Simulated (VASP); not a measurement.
# Ti2O3 (Tistarite): cell size against the level of theory, part 4 of 4

Which functional gives the lattice of Ti2O3 (Tistarite) as experiment finds it, and is a dearer one worth its cost? The start is a cell from a database of measured crystal structures.

VASP 6.6.1, plane waves and PAW; the level of theory is named at each step.

Still holding for the runs below: This run has no spin polarisation, although Ti can carry a moment. The k-mesh is coarse for a metal.

So far. Step 7 (Relaxation with vdW-DF-cx): It ends at 10.27 Å³/atom, -1.7 % from the start, with 0.05 GPa left. The conventional cell has a = 5.059 and c = 13.900 Å. Step 8 (Relaxation with optB86b-vdW): It ends at 10.36 Å³/atom, -0.7 % from the start, with -0.03 GPa left. The conventional cell has a = 5.076 and c = 13.933 Å.

The database entry behind the starting cell differs from later determinations by our own check (about 0.2 % off), so it need not match the best structure at ambient conditions.

## Step 9: Relaxation with r2SCAN + D4

This step: r2SCAN with D4, no spin polarisation; plane waves and PAW (Ti_sv, O) (VASP 6.6.1).

A dispersion term adds the long-range attraction that semilocal functionals lack. D4 lets the coefficients depend on atomic charges too.

The input, INCAR:

```
SYSTEM = Ti2O3
PREC = Accurate
ENCUT = 560
EDIFF = 1E-06
NELM = 100
ISMEAR = -1
SIGMA = 0.05
LREAL = .FALSE.
ALGO = Normal
METAGGA = R2SCAN
IVDW = 13
VDW_S6 = 1
VDW_S8 = 0.6018749
VDW_A1 = 0.51559235
VDW_A2 = 5.77342911
LASPH = .TRUE.
NBANDS = 52
LORBIT = 11
LWAVE = .FALSE.
LCHARG = .FALSE.
KPAR = 8
IBRION = 2
NSW = 60
ISIF = 3
EDIFFG = -0.01
```

The input, POSCAR:

```
Ti2O3
1.0
    2.5745000000      1.4863882680      4.5473333333
   -2.5745000000      1.4863882680      4.5473333333
    0.0000000000     -2.9727765361      4.5473333333
Ti O
4 6
Direct
    0.3450000000      0.3450000000      0.3450000000
    0.1550000000      0.1550000000      0.1550000000
    0.6550000000      0.6550000000      0.6550000000
    0.8450000000      0.8450000000      0.8450000000
    0.5670000000      0.9330000000      0.2500000000
    0.2500000000      0.5670000000      0.9330000000
    0.9330000000      0.2500000000      0.5670000000
    0.4330000000      0.0670000000      0.7500000000
    0.7500000000      0.4330000000      0.0670000000
    0.0670000000      0.7500000000      0.4330000000
```

The input, KPOINTS:

```
Automatic mesh
0
Gamma
5 5 5
0 0 0
```

PAW data sets: Ti_sv and O (PBE family, release 64).

Run with:

```sh
$ mpirun -np 8 vasp_std
```

The program printed:

```text
[... set-up lines as in an earlier step ...]
 entering main loop
       N       E                     dE             d eps       ncg     rms          rms(c)
[... 16 cycles as in an earlier step ...]
   1 F= -.12023673E+03 E0= -.12022721E+03  d E =-.120237E+03
[...]
2 F= -.12023790E+03 E0= -.12022807E+03  d E =-.116354E-02
[...]
3 F= -.12026331E+03 E0= -.12025366E+03  d E =-.265797E-01
[...]
4 F= -.12027147E+03 E0= -.12026092E+03  d E =-.816028E-02
[...]
5 F= -.12027462E+03 E0= -.12026300E+03  d E =-.113126E-01
[...]
6 F= -.12027464E+03 E0= -.12026291E+03  d E =-.113287E-01
[...]
7 F= -.12027496E+03 E0= -.12026279E+03  d E =-.317484E-03
 trial-energy change:   -0.000317  1 .order   -0.000335   -0.000571   -0.000099
 step:   1.4334(harm=  1.3404)  dis= 0.00212  next Energy=  -120.274972 (dE=-0.332E-03)
 reached required accuracy - stopping structural energy minimisation
```

Elapsed: 8.6 min, on 8 MPI ranks of AMD EPYC 7R43, shared host; peak memory 2.6 GiB.

From OUTCAR (step 9):

```text
  Edisp (eV):   -0.86734

  Total      -0.06729    -0.06729    -0.03606     0.00000     0.00000     0.00000
  in kB      -1.04634    -1.04634    -0.56076     0.00000     0.00000     0.00000
  external pressure =       -0.88 kB  Pullay stress =        0.00 kB

 POSITION                                       TOTAL-FORCE (eV/Angst)
 -----------------------------------------------------------------------------------
     -0.00000     -0.00000      4.74851         0.000000     -0.000000      0.007187
     -0.00000     -0.00000      2.14080         0.000000      0.000000     -0.007187
     -0.00000     -0.00000      9.03011         0.000000      0.000000     -0.007187
     -0.00000     -0.00000     11.63782         0.000000     -0.000000      0.007187
     -0.94465      1.46926      8.03753         0.004373     -0.000000     -0.000000
     -0.80009     -1.55272      8.03753        -0.002187      0.003787     -0.000000
      1.74474      0.08346      8.03753        -0.002187     -0.003787      0.000000
      0.94465     -1.46926      5.74109        -0.004373      0.000000      0.000000
      0.80009      1.55272      5.74109         0.002187     -0.003787      0.000000
     -1.74474     -0.08346      5.74109         0.002187      0.003787     -0.000000
 -----------------------------------------------------------------------------------
    total drift:                                0.000000     -0.000000      0.000000

  FREE ENERGIE OF THE ION-ELECTRON SYSTEM (eV)
  ---------------------------------------------------
  free  energy   TOTEN  =      -120.2749576689 eV

  energy  without entropy=     -120.2506278060  energy(sigma->0) =     -120.26279274

[... 2 parts as in an earlier step ...]

[... 2 further parts left out ...]
[key lines of the parts left out:]
E-fermi :   9.0534
```

It ends at 10.30 Å³/atom, -1.3 % from the start, with -0.09 GPa left. The conventional cell has a = 5.090 and c = 13.779 Å. Against plain r2SCAN, the dispersion term moves a by -0.2 % and c by -0.2 %.

## Step 10: The cells as a table

This step: relaxed cells at several levels; plane waves and PAW (VASP 6.6.1).

This step runs nothing: it gathers the runs above.

Lengths are those of the conventional cell; cost is the wall time of each run, as given at its step, times its ranks, without the set-up around it. Results by level, by row:

```
         level  volume (Å³/atom)  change from the start (%)  a (Å)  c (Å)  cost (core minutes)
           LDA              9.95                       -4.7  4.997  13.79                 24.3
        PBEsol              10.2                       -2.4  5.041   13.9                 18.7
        r2SCAN             10.38                       -0.6  5.102  13.81                 76.7
r2SCAN + rVV10             10.31                       -1.3  5.091  13.78                  107
    optB88-vdW             10.46                        0.2  5.095  13.96                 78.5
     vdW-DF-cx             10.27                       -1.7  5.059   13.9                 71.5
   optB86b-vdW             10.36                       -0.7  5.076  13.93                 58.1
   r2SCAN + D4              10.3                       -1.3   5.09  13.78                 68.4
```

## Step 11: Results

| Item | Value |
| --- | --- |
| volume, LDA | 9.946 Å³/atom |
| volume, PBEsol | 10.20 Å³/atom |
| volume, r2SCAN | 10.38 Å³/atom |
| volume, r2SCAN + rVV10 | 10.31 Å³/atom |
| volume, optB88-vdW | 10.46 Å³/atom |
| volume, vdW-DF-cx | 10.27 Å³/atom |
| volume, optB86b-vdW | 10.36 Å³/atom |
| volume, r2SCAN + D4 | 10.30 Å³/atom |

In words: For Ti2O3 (Tistarite) the levels give volumes between 9.946 Å³/atom (LDA) and 10.46 Å³/atom (optB88-vdW), a spread of 5.2 %, while the cost of the finished runs spans a factor of 5.8. Only c has a measured value here, so the levels are not ranked on the whole cell. The costs hold the number of ionic steps as well as the price of the functional. The closing table has room for seven levels; optB86b-vdW stands in the table of levels alone. Adding rVV10 to r2SCAN changes the volume by -0.7 % (a by -0.2 % and c by -0.2 %). Adding D4 to r2SCAN changes the volume by -0.7 % (a by -0.2 % and c by -0.2 %). Within 0.02 Å all end in space group R-3c; the runs can't lower the symmetry of the start. The k-sampling is coarse for a metal, so the Fermi level, pressures and the shape of the cell carry errors. Magnetism was not tested. Each is a single relaxation on the plane waves of the start cell, so larger changes of volume carry a basis-set error that was not tested here.

Computed beside measured:

```
              quantity  measured              LDA           PBEsol           r2SCAN   r2SCAN + rVV10       optB88-vdW        vdW-DF-cx      r2SCAN + D4
lattice constant c (Å)     13.61  13.795 (+1.4 %)  13.900 (+2.1 %)  13.808 (+1.5 %)  13.779 (+1.2 %)  13.965 (+2.6 %)  13.900 (+2.1 %)  13.779 (+1.2 %)
```

Measured values from pmc:7747712 (2020).

How well it matches: For the lattice constant c, of the levels listed nearest comes r2SCAN + D4 (+1.2 %, fair agreement) and farthest optB88-vdW (+2.6 %, a clear miss). The grades are ours: good and fair within 0.8 and 2 % for the lattice constant c. Zero-point motion and thermal expansion (measured at up to 300 K) are not in the computed lattice constants. As a rule both would widen the computed cell, so the excess over experiment is if anything larger than shown.

[Lines on the potential files, build, host, timing and source positions are cut from VASP's logs without a mark.]

[Logs are printed without paths, hosts, clocks, repeated set-up lines and the standing remarks that a program may print on its own settings, such as how far it seeks lower states.]

[Hosts, paths, dates, database ids (printed as entryN), source tags and the programs' standing remarks are cut or masked in the printed files.]

[A measured line is paired with the nearest computed mode of its activity, which favours agreement.]

[In band tables of VASP the shares of atoms and orbitals are scaled to a sum of 1 inside the atoms' spheres.]
